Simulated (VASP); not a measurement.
# BeNi (Pm-3m) in VASP: a series of runs

The runs below take BeNi through single point, with PBEsol.

All numbers are computed with VASP 6.6.1; they aren't measurements. Logs are shortened: lines on timing, memory, paths and dates and some standing lists are left out, and cuts for length are marked.

### Step 1. The cell of the first run

The structure is cubic, space group Pm-3m (No. 221). The conventional cell has a = 2.527 Å, b = 2.527 Å, c = 2.527 Å, α = 90.00°, β = 90.00°, γ = 90.00°. Within 2.9 Å of Be (site symmetry m-3m) lie 8 Ni at 2.19 Å and 6 Be at 2.53 Å. Within 2.9 Å of Ni (site symmetry m-3m) lie 8 Be at 2.19 Å and 6 Ni at 2.53 Å.

### Step 2. Single point, PBEsol

Input file INCAR:

```
SYSTEM = BeNi
ALGO = Normal ; EDIFF = 1E-6
ENCUT = 520 ; GGA = PS
ISIF = 2 ; ISMEAR = -1
LASPH = .TRUE. ; LCHARG = .TRUE.
LELF = .TRUE. ; LREAL = .FALSE.
LVHAR = .TRUE. ; LWAVE = .FALSE.
NBANDS = 13 ; NELM = 100
PREC = Accurate ; SIGMA = 0.08
```

Input file KPOINTS:

```
k-points
0
G
  18 18 18
  0 0 0
```

Input file POSCAR:

```
BeNi
1.0
    2.5272671385      0.0000000000      0.0000000000
    0.0000000000      2.5272671385      0.0000000000
    0.0000000000      0.0000000000      2.5272671385
Be Ni
1 1
Direct
    0.0000000000      0.0000000000      0.0000000000
    0.5000000000      0.5000000000      0.5000000000
```

Potentials or basis: VASP PAW PBE potentials, release 64 (Be, Ni).

Command:

```sh
$ cat potpaw_PBE.64/Be/POTCAR potpaw_PBE.64/Ni/POTCAR > POTCAR
$ mpirun -np 1 vasp_std > vasp.out
```

OUTCAR:

```text
SYSTEM = BeNi
   EDIFF = 1E-6
   ENCUT = 520
   GGA = PS
   ISIF = 2
   ISMEAR = -1
   LASPH = .TRUE.
   LREAL = .FALSE.
   NELM = 100
   PREC = Accurate

 ion  position               nearest neighbor table
   1  0.000  0.000  0.000-   2 2.19   2 2.19   2 2.19   2 2.19   2 2.19   2 2.19   2 2.19   2 2.19

   2  0.500  0.500  0.500-   1 2.19   1 2.19   1 2.19   1 2.19   1 2.19   1 2.19   1 2.19   1 2.19

  LATTYP: Found a simple cubic cell.
 ALAT       =     2.5272671385

  Lattice vectors:

 A1 = (   2.5272671385,   0.0000000000,   0.0000000000)
 A2 = (   0.0000000000,   2.5272671385,   0.0000000000)
 A3 = (   0.0000000000,   0.0000000000,   2.5272671385)

Analysis of symmetry for initial positions (statically):
=====================================================================
 Subroutine PRICEL returns:
 Original cell was already a primitive cell.

 Routine SETGRP: Setting up the symmetry group for a
 simple cubic supercell.

 Subroutine GETGRP returns: Found 48 space group operations
 (whereof 48 operations were pure point group operations)
 out of a pool of 48 trial point group operations.

The static configuration has the point symmetry O_h .

Analysis of symmetry for dynamics (positions and initial velocities):
=====================================================================
 Subroutine PRICEL returns:
 Original cell was already a primitive cell.

 Routine SETGRP: Setting up the symmetry group for a
 simple cubic supercell.

 Subroutine GETGRP returns: Found 48 space group operations
 (whereof 48 operations were pure point group operations)
 out of a pool of 48 trial point group operations.

The dynamic configuration has the point symmetry O_h .

 Subroutine INISYM returns: Found 48 space group operations
 (whereof 48 operations are pure point group operations),
 and found     1 'primitive' translations

----------------------------------------------------------------------------------------

                                     Primitive cell

  volume of cell :      16.1419

  direct lattice vectors                    reciprocal lattice vectors
     2.527267139  0.000000000  0.000000000     0.395684328  0.000000000  0.000000000
     0.000000000  2.527267139  0.000000000     0.000000000  0.395684328  0.000000000
     0.000000000  0.000000000  2.527267139     0.000000000  0.000000000  0.395684328

  length of vectors
     2.527267139  2.527267139  2.527267139     0.395684328  0.395684328  0.395684328

  position of ions in fractional coordinates (direct lattice)
     0.000000000  0.000000000  0.000000000
     0.500000000  0.500000000  0.500000000

  ion indices of the primitive-cell ions
   primitive index   ion index
                 1           1
                 2           2

----------------------------------------------------------------------------------------

 KPOINTS: k-points

Automatic generation of k-mesh.
 Grid dimensions read from file:
 generate k-points for:   18   18   18

 Generating k-lattice:

  Cartesian coordinates                     Fractional coordinates (reciprocal lattice)
     0.021982463  0.000000000  0.000000000     0.055555556  0.000000000  0.000000000
     0.000000000  0.021982463  0.000000000     0.000000000  0.055555556  0.000000000
     0.000000000  0.000000000  0.021982463     0.000000000  0.000000000  0.055555556

  Length of vectors
     0.021982463  0.021982463  0.021982463

  Shift w.r.t. Gamma in fractional coordinates (k-lattice)
     0.000000000  0.000000000  0.000000000

 Subroutine IBZKPT returns following result:
 ===========================================

 Found    220 irreducible k-points:

 Following reciprocal coordinates:
            Coordinates               Weight
  0.000000  0.000000  0.000000      1.000000
  0.055556  0.000000  0.000000      6.000000
  0.111111  0.000000  0.000000      6.000000
  0.166667  0.000000  0.000000      6.000000
  0.222222  0.000000  0.000000      6.000000
  0.277778  0.000000  0.000000      6.000000
[... 16 lines left out ...]
  0.277778  0.111111  0.000000     24.000000
  0.333333  0.111111  0.000000     24.000000
 [... further k-points ...]
   k-points           NKPTS =    220   k-points in BZ     NKDIM =    220   number of bands    NBANDS=     13
   number of dos      NEDOS =    301   number of ions     NIONS =      2
   total plane-waves  NPLWV =   8000
   dimension x,y,z NGX =    20 NGY =   20 NGZ =   20
   dimension x,y,z NGXF=    40 NGYF=   40 NGZF=   40
   ions per type =               1   1
   NGX,Y,Z   is equivalent  to a cutoff of  13.16, 13.16, 13.16 a.u.
   NGXF,Y,Z  is equivalent  to a cutoff of  26.31, 26.31, 26.31 a.u.
 SYSTEM =  BeNi
   PREC   = accura    normal or accurate (medium, high low for compatibility)
   ISTART =      0    job   : 0-new  1-cont  2-samecut
   ICHARG =      2    charge: 1-file 2-atom 10-const
   ISPIN  =      1    spin polarized calculation?
   LNONCOLLINEAR =      F non collinear calculations
   LSORBIT =      F    spin-orbit coupling
   LASPH  =      T    aspherical Exc in radial PAW
   ENCUT  =  520.0 eV  38.22 Ry    6.18 a.u.   4.70  4.70  4.70*2*pi/ulx,y,z
   NELM   =    100;   NELMIN=  2; NELMDL= -5     # of ELM steps
   EDIFF  = 0.1E-05   stopping-criterion for ELM
   LREAL  =      F    real-space projection
   EDIFFG = 0.1E-04   stopping-criterion for IOM
   NSW    =      0    number of steps for IOM
   IBRION =     -1    ionic relax: 0-MD 1-quasi-New 2-CG
   NFREE  =      0    steps in history (QN), initial steepest desc. (CG)
   ISIF   =      2    stress and relaxation
   ISYM   =      2    0-nonsym 1-usesym 2-fastsym
   POTIM  = 0.5000    time-step for ionic-motion
   TEBEG  =    0.0;   TEEND  =   0.0 temperature during run
   PSTRESS=    0.0 pullay stress
   NELECT =      12.0000    total number of electrons
   NUPDOWN=      -1.0000    fix difference up-down
   EMIN   =  10.00;   EMAX   =-10.00  energy-range for DOS
   EFERMI =   0.00;   METHOD = LEGACY
   ISMEAR =    -1;   SIGMA  =   0.08  broadening in eV -4-tet -1-fermi 0-gaus
   EFERMI_NEDOS =   21; number of points for ismear=-14 and -15
   IALGO  =     38    algorithm
   IMIX   =      4    mixing-type and parameters
     AMIX     =   0.40;   BMIX     =  1.00
     AMIX_MAG =   1.60;   BMIX_MAG =  1.00
  volume/ion in A,a.u.               =       8.07        54.47
  Fermi-wavevector in a.u.,A,eV,Ry     =   1.483033  2.802526 29.924468  2.199386
  Thomas-Fermi vector in A             =   2.596745
   LORBIT       =      0    0 simple, 1 ext, 2 COOP (PROOUT), +10 PAW based schemes
   GGA     = PS    functional components
   LHFCALC =     F    Hartree Fock is set to
   AEXX    =    0.0000 exact exchange contribution
   IVDW    =     0    specifies the selected vdW correction
   LEPSILON=     F    determine dielectric tensor
   LRPA    =     F    only Hartree local field effects (RPA)
 non-spin polarized calculation
  energy-cutoff  :      520.00
  volume of cell :       16.14
 maximum number of plane-waves:       461
 NGX is ok and might be reduce to    20
   NGX =  9   NGY =  9   NGZ =  9

 number of electron      11.9999995 magnetization

 Free energy of the ion-electron system (eV)
  ---------------------------------------------------
  ext. energy  EPLUGINS =         0.00000000
  ---------------------------------------------------
  free energy    TOTEN  =       -11.07576295 eV

  energy without entropy =      -11.05814877  energy(sigma->0) =      -11.06695586

 E-fermi :  10.0949     XC(G=0): -12.9899

 val. band max:       10.0948161199   @ k =   0.5000   0.2778   0.1111
 cond. band min:      10.0949769277   @ k =   0.5000   0.1667   0.0556
 fundamental gap:      0.0001608077
 Fermi energy:        10.0949404466

 k-point     1 :       0.0000    0.0000    0.0000
  band No.  band energies     occupation
      1      -0.8681      2.00000
      2       6.0571      2.00000
      3       6.0571      2.00000
      4       8.6405      2.00000
      5       8.6405      2.00000
      6       8.6405      2.00000
      7      17.3540      0.00000
      8      17.3540      0.00000
      9      17.3540      0.00000
     10      25.0064      0.00000
     11      25.0064      0.00000
     12      32.6097      0.00000
     13      40.1159      0.00000

 k-point     2 :       0.0556    0.0000    0.0000
  band No.  band energies     occupation
      1      -0.8024      2.00000
      2       6.0657      2.00000
      3       6.0709      2.00000
      4       8.5980      2.00000
      5       8.5980      2.00000
      6       8.6433      2.00000
      7      16.9383      0.00000
      8      17.4617      0.00000
      9      17.4617      0.00000
     10      25.0171      0.00000
     11      25.4705      0.00000
     12      32.5997      0.00000
     13      39.4382      0.00000

 k-point     3 :       0.1111    0.0000    0.0000
  band No.  band energies     occupation
      1      -0.6070      2.00000
      2       6.0869      2.00000
      3       6.1108      2.00000
      4       8.4793      2.00000
      5       8.4793      2.00000
      6       8.6516      2.00000
      7      15.9305      0.00000
      8      17.7760      0.00000
      9      17.7760      0.00000
     10      25.0493      0.00000
     11      26.5949      0.00000
     12      32.5823      0.00000
     13      37.7672      0.00000
[... 305 lines left out ...]
 k-point    23 :       0.2778    0.1111    0.0000
  band No.  band energies     occupation
      1       0.9395      2.00000
      2       6.0849      2.00000
      3       6.3881      2.00000
      4       7.7588      2.00000
      5       7.9389      2.00000
      6       8.5804      2.00000
      7      12.4311      0.00000
      8      18.3028      0.00000
      9      19.9683      0.00000
     10      26.5522      0.00000
     11      28.6740      0.00000
     12      30.8403      0.00000
     13      32.3862      0.00000

 k-point    24 :       0.3333    0.1111    0.0000
  band No.  band energies     occupation
      1       1.5499      2.00000
      2       5.8776      2.00000
      3       6.4796      2.00000
      4       7.6370      2.00000
      5       7.7722      2.00000
      6       8.6008      2.00000
      7      11.4509      0.00000
      8      19.0493      0.00000
      9      20.7537      0.00000
     10      26.5078      0.00000
     11      27.6463      0.00000
     12      30.8473      0.00000
     13      31.2213      0.00000

 [... further k-points ...]

------------------------ aborting loop because EDIFF is reached ----------------------------------------

  FORCE on cell =-STRESS in cart. coord.  units (eV):
  Direction    XX          YY          ZZ          XY          YZ          ZX
  --------------------------------------------------------------------------------------
  -------------------------------------------------------------------------------------
  Total        1.5305827      1.5305827      1.5305827     -0.0000000     -0.0000000      0.0000000
  in kB      151.9196437    151.9196437    151.9196437     -0.0000000     -0.0000000      0.0000000
  external PRESSURE =     151.9196437 kB  Pullay stress =       0.0000000 kB

 VOLUME and BASIS-vectors are now :
 -----------------------------------------------------------------------------
  energy-cutoff  :      520.00
  volume of cell :       16.14
      direct lattice vectors                 reciprocal lattice vectors
     2.527267139  0.000000000  0.000000000     0.395684328  0.000000000  0.000000000
     0.000000000  2.527267139  0.000000000     0.000000000  0.395684328  0.000000000
     0.000000000  0.000000000  2.527267139     0.000000000  0.000000000  0.395684328

 POSITION                                       TOTAL-FORCE (eV/Angst)
 -----------------------------------------------------------------------------------
      0.00000      0.00000      0.00000         0.000000      0.000000      0.000000
      1.26363      1.26363      1.26363         0.000000      0.000000      0.000000
 -----------------------------------------------------------------------------------
    total drift:                               -0.000000      0.000000      0.000000

  FREE ENERGIE OF THE ION-ELECTRON SYSTEM (eV)
  ---------------------------------------------------
  free  energy   TOTEN  =       -11.0757629459 eV

  energy  without entropy=      -11.0581487694  energy(sigma->0) =      -11.06695586
```

Run time: 22 s. Hardware: 1 thread of AMD EPYC 9R45 (Zen 5), shared host; peak memory 0.13 GiB.

What came out:

```
Free energy            : -11.0758 eV
Pressure               : 15.2 GPa
Band gap on the k mesh : zero (bands 6 and 7 overlap by 6.74 eV)
```

Caveat: the cell stands under pressure; the PAW data sets were made with another functional, which shifts forces and pressure a little.

### Step 3. Single point, PBEsol

This run uses another cell than the first one, of 8.23 Å³/atom.

Input file INCAR:

```
PREC = Accurate ; ENCUT = 520
EDIFF = 1E-6 ; ISMEAR = -1
SIGMA = 0.08 ; LREAL = F
LASPH = T ; NELM = 60
ALGO = Normal ; ISIF = 2
LWAVE = F ; LCHARG = F
GGA = PS ; NBANDS = 13
```

Input file KPOINTS:

```
regular mesh
0
Gamma
  18 18 18
```

Input file POSCAR:

```
BeNi
1.0
    2.5441843985      0.0000000000      0.0000000000
    0.0000000000      2.5441843985      0.0000000000
    0.0000000000      0.0000000000      2.5441843985
Be Ni
1 1
Direct
    0.0000000000      0.0000000000      0.0000000000
    0.5000000000      0.5000000000      0.5000000000
```

Potentials or basis: VASP PAW PBE potentials, release 64 (Be, Ni).

Command:

```sh
$ cat potpaw_PBE.64/Be/POTCAR potpaw_PBE.64/Ni/POTCAR > POTCAR
$ mpirun -np 1 vasp_std > vasp.out
```

Run time: 21 s. Hardware: 1 thread of AMD EPYC 9R45 (Zen 5), shared host; peak memory 0.13 GiB.

It converged, with:

```yaml
Free_energy: -11.1016 eV
Pressure: 10.2 GPa
Band_gap_on_the_k_mesh: zero (bands 6 and 7 overlap by 6.66 eV)
```

Levels at points of the mesh, in eV from the Fermi level:
| k point | band 4 | band 5 | band 6 | band 7 | band 8 | band 9 |
| --- | --- | --- | --- | --- | --- | --- |
| (0.00, 0.00, 0.00) | -1.42 | -1.42 | -1.42 | 7.19 | 7.19 | 7.19 |
| (0.50, 0.00, 0.00) | -2.54 | -2.54 | -1.32 | 0.02 | 12.15 | 12.15 |
| (0.50, 0.50, 0.00) | -2.29 | -2.12 | -2.12 | -0.79 | 5.28 | 6.38 |
| (0.50, 0.50, 0.50) | -0.75 | -0.75 | 5.87 | 5.87 | 5.87 | 6.38 |

Caveat: the cell stands under pressure; the PAW data sets were made with another functional, which shifts forces and pressure a little.

[end of part 1 of 2]
